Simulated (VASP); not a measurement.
Wanted: the native input for a VASP 6.6.1 run.

| Quantity | Value |
| --- | --- |
| Task | single point |
| Functional | PBE |
| Potentials or basis | VASP PAW PBE potentials, release 64 (Fe, B) |
| Cutoff | 520 eV |
| k mesh | 10 × 10 × 9 |
| Occupations | fermi-dirac, width 0.05 eV |
| Spin | collinear spin, ferromagnetic start |
| Starting moments | [3.0, 0.0, 0.0] μB |
| Further INCAR settings | ALGO = Normal; EDIFF = 1e-07; NBANDS = 18 |

The structure of FeB2 lies in POSCAR:

```
FeB2
1.0
    3.0450000000      0.0000000000      0.0000000000
   -1.5225000000      2.6370473545      0.0000000000
    0.0000000000      0.0000000000      3.0350000000
Fe B
1 2
Direct
    0.0000000000      0.0000000000      0.0000000000
    0.6666666667      0.3333333333      0.5000000000
    0.3333333333      0.6666666667      0.5000000000
```

The input as run:

INCAR

```
ALGO = Normal
EDIFF = 1E-7
ENCUT = 520
GGA = PE
ISIF = 2
ISMEAR = -1
ISPIN = 2
LASPH = T
LCHARG = F
LMAXMIX = 4
LORBIT = 11
LREAL = F
LWAVE = F
MAGMOM = 3 0 0
NBANDS = 18
NELM = 150
PREC = Accurate
SIGMA = 0.05
```

KPOINTS

```
k-points
0
Gamma
  10 10 9
```

Potentials or basis: VASP PAW PBE potentials, release 64 (Fe, B).

Run with:

```bash
$ cat potpaw_PBE.64/Fe/POTCAR potpaw_PBE.64/B/POTCAR > POTCAR
$ mpirun -np 1 vasp_std > vasp.out
```

Results of the run:

```json
{
 "Pressure": "-11.4 GPa",
 "Band gap on the k mesh": "none (metal or under the smearing width)",
 "Net moment": "2.31 μB per cell",
 "Site moments": "Fe +2.16; B +0.07 μB",
 "Valence electrons inside the program's atomic spheres": "Fe 7.21; B 1.93"
}
```

Caveat: a cell with one magnetic atom can't hold antiferromagnetic order, which such compounds often take.

Wall time 45 s on 1 thread of Intel(R) Xeon(R) Platinum 8488C (Sapphire Rapids), on a shared host, peak memory 0.18 GiB.
